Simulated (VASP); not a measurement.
# BaFeO3 (Pm-3m) in VASP: a series of runs, part 2 of 2

VASP 6.6.1. Earlier steps stand in the parts before.

**3. Single point, PBEsol, collinear spin, ferromagnetic start (12.43 Å³/atom)**

This run uses another cell than the first one, of 12.43 Å³/atom.

File INCAR:

```
SYSTEM = BaFeO3
ALGO = Normal ; EDIFF = 1E-6
ENCUT = 600 ; GGA = PS
GGA_COMPAT = .False. ; ISIF = 2
ISMEAR = 0 ; ISPIN = 2
LASPH = .True. ; LCHARG = .False.
LMAXMIX = 4 ; LORBIT = 11
LREAL = .False. ; LWAVE = .False.
MAGMOM = 0 2.92 0.18 0.18 0.18 ; NBANDS = 34
NELM = 200 ; PREC = Accurate
SIGMA = 0.1
```

File KPOINTS:

```
k-points
0
Gamma
  10 10 10
  0 0 0
```

File POSCAR:

```
BaFeO3
1.0
    3.9608474134      0.0000000000      0.0000000000
    0.0000000000      3.9608474134      0.0000000000
    0.0000000000      0.0000000000      3.9608474134
Ba Fe O
1 1 3
Direct
    0.0000000000      0.0000000000      0.0000000000
    0.5000000000      0.5000000000      0.5000000000
    0.5000000000      0.5000000000      0.0000000000
    0.0000000000      0.5000000000      0.5000000000
    0.5000000000      0.0000000000      0.5000000000
```

Potentials or basis: VASP PAW PBE potentials, release 64 (Ba_sv, Fe_sv, O).

Launch:

```
> cat potpaw_PBE.64/Ba_sv/POTCAR potpaw_PBE.64/Fe_sv/POTCAR potpaw_PBE.64/O/POTCAR > POTCAR
> mpirun -np 1 vasp_std > vasp.out
```

OUTCAR:

```text
SYSTEM = BaFeO3
   EDIFF = 1E-6
   ENCUT = 600
   GGA = PS
   ISIF = 2
   ISMEAR = 0
   ISPIN = 2
   LASPH = .True.
   LORBIT = 11
   LREAL = .False.
   NELM = 200
   PREC = Accurate

 ion  position               nearest neighbor table
   1  0.000  0.000  0.000-   3 2.80   4 2.80   5 2.80   4 2.80   5 2.80   3 2.80   4 2.80   4 2.80
                             3 2.80   5 2.80   5 2.80   3 2.80   2 3.43   2 3.43   2 3.43   2 3.43
   2  0.500  0.500  0.500-   3 1.98   4 1.98   5 1.98   3 1.98   5 1.98   4 1.98   1 3.43   1 3.43
                             1 3.43   1 3.43   1 3.43   1 3.43   1 3.43   1 3.43
   3  0.500  0.500  0.000-   2 1.98   2 1.98   1 2.80   1 2.80   1 2.80   1 2.80
   4  0.000  0.500  0.500-   2 1.98   2 1.98   1 2.80   1 2.80   1 2.80   1 2.80
[... 2017 lines left out ...]
 -----------------------------------------------------------------------------------
      0.00000      0.00000      0.00000         0.000000      0.000000      0.000000
      1.98042      1.98042      1.98042         0.000000      0.000000      0.000000
      1.98042      1.98042      0.00000         0.000000      0.000000      0.000000
      0.00000      1.98042      1.98042         0.000000      0.000000      0.000000
      1.98042      0.00000      1.98042         0.000000      0.000000      0.000000
 -----------------------------------------------------------------------------------
    total drift:                                0.000000     -0.000000     -0.000000

  FREE ENERGIE OF THE ION-ELECTRON SYSTEM (eV)
  ---------------------------------------------------
  free  energy   TOTEN  =       -36.6721603492 eV

  energy  without entropy=      -36.6665239950  energy(sigma->0) =      -36.66934217

 total charge

# of ion       s       p       d       tot
------------------------------------------
    1        2.004   5.633   0.342   7.979
    2        2.142   6.039   5.281  13.462
    3        1.559   3.377   0.000   4.936
    4        1.559   3.377   0.000   4.936
    5        1.559   3.377   0.000   4.936
--------------------------------------------------
tot          8.823  21.803   5.623  36.249

 magnetization (x)

# of ion       s       p       d       tot
------------------------------------------
    1        0.002   0.011   0.007   0.019
    2        0.012   0.009   2.823   2.844
    3        0.010   0.140   0.000   0.150
    4        0.010   0.140   0.000   0.150
    5        0.010   0.140   0.000   0.150
--------------------------------------------------
tot          0.043   0.440   2.830   3.313
```

OSZICAR:

```text
N       E                     dE             d eps       ncg     rms          rms(c)
DAV:   1     0.610787071452E+03    0.61079E+03   -0.26102E+04  7636   0.162E+03
DAV:   2     0.539427773739E+01   -0.60539E+03   -0.57126E+03  7746   0.509E+02
DAV:   3    -0.468637700023E+02   -0.52258E+02   -0.50720E+02 10062   0.162E+02
DAV:   4    -0.487628318836E+02   -0.18991E+01   -0.18871E+01 10056   0.345E+01
DAV:   5    -0.488193503518E+02   -0.56518E-01   -0.56454E-01 10710   0.506E+00    0.280E+01
DAV:   6    -0.538150383078E+02   -0.49957E+01   -0.17586E+02  9842   0.105E+02    0.984E+01
DAV:   7    -0.366481724965E+02    0.17167E+02   -0.41804E+01  9772   0.988E+01    0.114E+01
DAV:   8    -0.366717643192E+02   -0.23592E-01   -0.26806E+00  9278   0.159E+01    0.520E+00
DAV:   9    -0.366965982027E+02   -0.24834E-01   -0.26487E-01 10884   0.415E+00    0.424E+00
DAV:  10    -0.366736528950E+02    0.22945E-01   -0.73800E-02  9290   0.405E+00    0.200E+00
DAV:  11    -0.366726100849E+02    0.10428E-02   -0.14344E-02  9872   0.135E+00    0.669E-01
DAV:  12    -0.366720171599E+02    0.59293E-03   -0.33515E-03 10800   0.903E-01    0.284E-01
DAV:  13    -0.366721544805E+02   -0.13732E-03   -0.47776E-04  9804   0.165E-01    0.867E-02
DAV:  14    -0.366721541894E+02    0.29109E-06   -0.58109E-05 10910   0.725E-02    0.498E-02
DAV:  15    -0.366721591357E+02   -0.49463E-05   -0.11179E-05  9898   0.229E-02    0.353E-02
DAV:  16    -0.366721607812E+02   -0.16455E-05   -0.25117E-06  6832   0.251E-02    0.302E-02
DAV:  17    -0.366721603492E+02    0.43207E-06   -0.15319E-06  5470   0.198E-02
   1 F= -.36672160E+02 E0= -.36669342E+02  d E =-.563635E-02  mag=     3.5505
```

Wall time 2.7 min (1 thread of Intel Xeon Platinum 8488C (Sapphire Rapids), shared host); peak memory 0.35 GiB.

What came out:

```
Free energy                                           : -36.6722 eV
Pressure                                              : -7.3 GPa
Net moment                                            : 3.55 μB per cell
Site moments                                          : Ba +0.02; Fe +2.84; O +0.15 μB
Valence electrons inside the program's atomic spheres : Ba 7.98; Fe 13.46; O 4.94
```

Levels at points of the mesh, in eV from the Fermi level:
Spin up:
```
           k point  band 21  band 22  band 23  band 24  band 25  band 26  band 27  band 28
(0.00, 0.00, 0.00)    -1.84    -1.84    -0.88    -0.88    -0.88     4.61     4.61     6.38
(0.50, 0.00, 0.00)    -1.64    -1.64    -0.80    -0.80     0.14     6.64     7.28     8.02
(0.50, 0.50, 0.00)    -1.26    -1.25    -1.25    -0.85     2.24     7.53     7.81     9.49
(0.50, 0.50, 0.50)    -0.65    -0.65    -0.65     2.25     2.25     6.27     6.27     6.27
```
Spin down:
| k point | band 17 | band 18 | band 19 | band 20 | band 21 | band 22 | band 23 | band 24 |
| --- | --- | --- | --- | --- | --- | --- | --- | --- |
| (0.00, 0.00, 0.00) | -1.46 | -0.58 | -0.58 | -0.58 | -0.47 | -0.47 | -0.47 | 0.49 |
| (0.50, 0.00, 0.00) | -2.41 | -2.34 | -1.38 | -1.38 | -0.41 | 0.49 | 1.06 | 1.06 |
| (0.50, 0.50, 0.00) | -3.25 | -1.23 | -1.23 | -0.44 | 0.96 | 0.96 | 1.10 | 1.19 |
| (0.50, 0.50, 0.50) | -2.88 | -0.35 | -0.35 | -0.35 | 1.46 | 1.46 | 1.46 | 3.98 |

Caveat: the cell stands under tension; the PAW data sets were made with another functional, which shifts forces and pressure a little; spin-orbit coupling is left out, which moves the levels of the heavy elements; a cell with one magnetic atom can't hold antiferromagnetic order, which such compounds often take; semilocal functionals often make such compounds metallic where correlation or magnetic order opens a gap, which also shifts bond lengths. With open d or f shells a metallic result of PBEsol can be an artefact of self-interaction; +U or a hybrid may open a gap.
